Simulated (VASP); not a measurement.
# ZrGeSe: cell size and functional, part 3 of 3

How much does the relaxed cell of ZrGeSe depend on the functional? The starting structure is a measured crystal structure from the Crystallography Open Database. The first relaxation on each setting starts from this cell expanded by 3 % in volume.

VASP 6.6.1.

Results so far: PBEsol 18.69 Å³ an atom; LDA 18.30 Å³ an atom; PBE 19.46 Å³ an atom; PBEsol + D3(BJ) 18.05 Å³ an atom; r2SCAN 19.28 Å³ an atom; r2SCAN + rVV10 19.09 Å³ an atom.

## 8. Relaxation with optB86b-vdW (continued)

Level of this step: optB86b-vdW; plane waves and PAW (Zr_sv, Se, Ge_d) (VASP).

Parts of OUTCAR (step 8):

```text
  Total       -0.0259894     -0.0259894     -0.0060042      0.0000000      0.0000000      0.0000000
  in kB       -0.3627194     -0.3627194     -0.0837974      0.0000000      0.0000000      0.0000000
  external PRESSURE =      -0.2697454 kB  Pullay stress =       0.0000000 kB

 POSITION                                       TOTAL-FORCE (eV/Angst)
 -----------------------------------------------------------------------------------
      1.85641      0.00000      6.14469        -0.000000      0.000000     -0.004008
      0.00000      1.85641      2.18302         0.000000      0.000000      0.004008
      1.85641      0.00000      3.15853        -0.000000      0.000000     -0.005171
      0.00000      1.85641      5.16918         0.000000      0.000000      0.005171
      1.85641      1.85641      0.00000        -0.000000      0.000000      0.000000
      0.00000      0.00000      0.00000         0.000000     -0.000000      0.000000
 -----------------------------------------------------------------------------------
    total drift:                                0.000000      0.000000     -0.000000

  FREE ENERGIE OF THE ION-ELECTRON SYSTEM (eV)
  ---------------------------------------------------
  free  energy   TOTEN  =       -25.1469798081 eV

  energy  without entropy=      -25.1464225777  energy(sigma->0) =      -25.14670119

[... 2 parts as in an earlier step ...]

[... 2 further parts left out ...]
[key lines of the parts left out:]
E-fermi :   8.4995
```

With optB86b-vdW the relaxed cell holds 19.133 Å³ an atom, +1.06 % against the measured cell, with a = 3.713 Å and c = 8.328 Å. That is +2.38 % from PBEsol.

## 9. Relaxation with AM05

AM05 is built from the electron gas and the surface model, and does well on lattice constants. This run starts from the cell of an earlier relaxation, which isn't shown; the restart sets up the plane waves anew.

Input file INCAR:

```
SYSTEM = ZrGeSe
PREC = Accurate
ENCUT = 450
EDIFF = 1E-06
NELM = 100
ISMEAR = 0
SIGMA = 0.05
LREAL = .FALSE.
ALGO = Normal
GGA = AM
NBANDS = 39
LASPH = .TRUE.
LORBIT = 11
LWAVE = .FALSE.
LCHARG = .FALSE.
KPAR = 8
IBRION = 2
NSW = 50
ISIF = 3
EDIFFG = -0.006
```

Input file POSCAR:

```
ZrGeSe
1.0
    3.6744659546      0.0000000000      0.0000000000
    0.0000000000      3.6744659546      0.0000000000
    0.0000000000      0.0000000000      8.2765463786
Zr Se Ge
2 2 2
Direct
    0.5000000000      0.0000000000      0.7374137074
    0.0000000000      0.5000000000      0.2625862926
    0.5000000000      0.0000000000      0.3797046426
    0.0000000000      0.5000000000      0.6202953574
    0.5000000000      0.5000000000      0.0000000000
    0.0000000000      0.0000000000      0.0000000000
```

Input file KPOINTS:

```
Automatic mesh
0
Gamma
8 8 4
0 0 0
```

Potentials, in the order of the species: Zr_sv, Se and Ge_d (PBE family, release 64).

Command:

```console
> mpirun -np 8 vasp_std
```

Log:

```text
[... set-up lines as in an earlier step ...]
 entering main loop
       N       E                     dE             d eps       ncg     rms          rms(c)
DAV:   1     0.714819236949E+03    0.71482E+03   -0.28164E+04  4485   0.305E+03
DAV:   2     0.825401792476E+02   -0.63228E+03   -0.60716E+03  3668   0.878E+02
DAV:   3    -0.337658706009E+02   -0.11631E+03   -0.11269E+03  4721   0.208E+02
DAV:   4    -0.428596101148E+02   -0.90937E+01   -0.90115E+01  4949   0.592E+01
[...]
DAV:  11    -0.409700625520E+02   -0.11378E-04   -0.17244E-04  5253   0.978E-02    0.163E-02
DAV:  12    -0.409700662975E+02   -0.37455E-05   -0.21536E-05  5188   0.436E-02    0.786E-03
DAV:  13    -0.409700654143E+02    0.88318E-06   -0.26490E-06  3262   0.115E-02
   1 F= -.40970065E+02 E0= -.40969880E+02  d E =-.409701E+02
[...]
reached required accuracy - stopping structural energy minimisation
```

Run time: 24 s. Hardware: 8 MPI ranks of AMD EPYC 7R43, shared host; peak memory 2.3 GiB; 3.1 min of CPU time.

From OUTCAR (step 9):

```text
  Total       -0.0181830     -0.0181830     -0.0009753      0.0000000      0.0000000     -0.0000000
  in kB       -0.2606983     -0.2606983     -0.0139828      0.0000000      0.0000000     -0.0000000
  external PRESSURE =      -0.1784598 kB  Pullay stress =       0.0000000 kB

 POSITION                                       TOTAL-FORCE (eV/Angst)
 -----------------------------------------------------------------------------------
      1.83723      0.00000      6.10324        -0.000000     -0.000000      0.000340
      0.00000      1.83723      2.17331        -0.000000      0.000000     -0.000340
      1.83723      0.00000      3.14264        -0.000000     -0.000000     -0.004361
      0.00000      1.83723      5.13390         0.000000      0.000000      0.004361
      1.83723      1.83723      0.00000        -0.000000      0.000000      0.000000
      0.00000      0.00000      0.00000         0.000000     -0.000000      0.000000
 -----------------------------------------------------------------------------------
    total drift:                                0.000000      0.000000      0.000000

  FREE ENERGIE OF THE ION-ELECTRON SYSTEM (eV)
  ---------------------------------------------------
  free  energy   TOTEN  =       -40.9700654143 eV

  energy  without entropy=      -40.9696938979  energy(sigma->0) =      -40.96987966

[... 2 parts as in an earlier step ...]

[... 2 further parts left out ...]
[key lines of the parts left out:]
E-fermi :   8.7716
```

With AM05 the relaxed cell holds 18.625 Å³ an atom, -1.63 % against the measured cell, with a = 3.674 Å and c = 8.277 Å. That is -0.34 % from PBEsol.

## 10. Comparison

```csv
level,volume (Å³/atom),against the measured cell (%),a (Å),c (Å),pressure left (GPa),core minutes
PBEsol,18.688,-1.29,3.6814,8.2737,-0.01,25.5
LDA,18.298,-3.35,3.6556,8.2156,-0.03,24.1
PBE,19.462,2.79,3.7294,8.3955,-0.03,23.3
PBEsol + D3(BJ),18.053,-4.65,3.6407,8.1717,-0.02,39.3
r2SCAN,19.278,1.82,3.7172,8.3713,-0.01,93.5
r2SCAN + rVV10,19.095,0.85,3.7074,8.3352,0.01,140.0
optB86b-vdW,19.133,1.06,3.7128,8.3277,-0.03,68.9
AM05,18.625,-1.63,3.6745,8.2765,-0.02,27.6
```

Core minutes are wall time times ranks, summed over the relaxations behind a row (those for a bulk modulus apart), on shared hosts.

## 11. Outcome

| Item | Value |
| --- | --- |
| volume, PBEsol | 18.69 Å³/atom |
| volume, LDA | 18.30 Å³/atom |
| volume, PBE | 19.46 Å³/atom |
| volume, PBEsol + D3(BJ) | 18.05 Å³/atom |
| volume, r2SCAN | 19.28 Å³/atom |
| volume, r2SCAN + rVV10 | 19.09 Å³/atom |
| volume, optB86b-vdW | 19.13 Å³/atom |
| volume, AM05 | 18.62 Å³/atom |

**Reading.** Across 8 levels the volume of ZrGeSe spans 7.8 %, from 18.05 Å³ an atom (PBEsol + D3(BJ)) to 19.46 Å³ (PBE). Against the measured volume of the starting structure, r2SCAN + rVV10 comes nearest (+0.9 %) and PBEsol + D3(BJ) lies farthest (-4.6 %). The measured cell holds zero-point expansion and, unless it was taken cold, thermal expansion, which the runs lack, so small differences decide nothing. Adding D3(BJ) to PBEsol changes the volume by -3.4 %. Adding rVV10 to r2SCAN changes the volume by -1.0 %. All runs keep the symmetry of the start, so they can't find a distortion of lower symmetry. Further runs on this material are not shown.

[Lines on the potential files, build, host, timing and source positions are cut from VASP's logs without a mark.]

[Logs are printed without paths, hosts, clocks, repeated set-up lines and the standing remarks that a program may print on its own settings, such as how far it seeks lower states.]

[Hosts, paths, dates, database ids (printed as entryN), source tags and the programs' standing remarks are cut or masked in the printed files.]
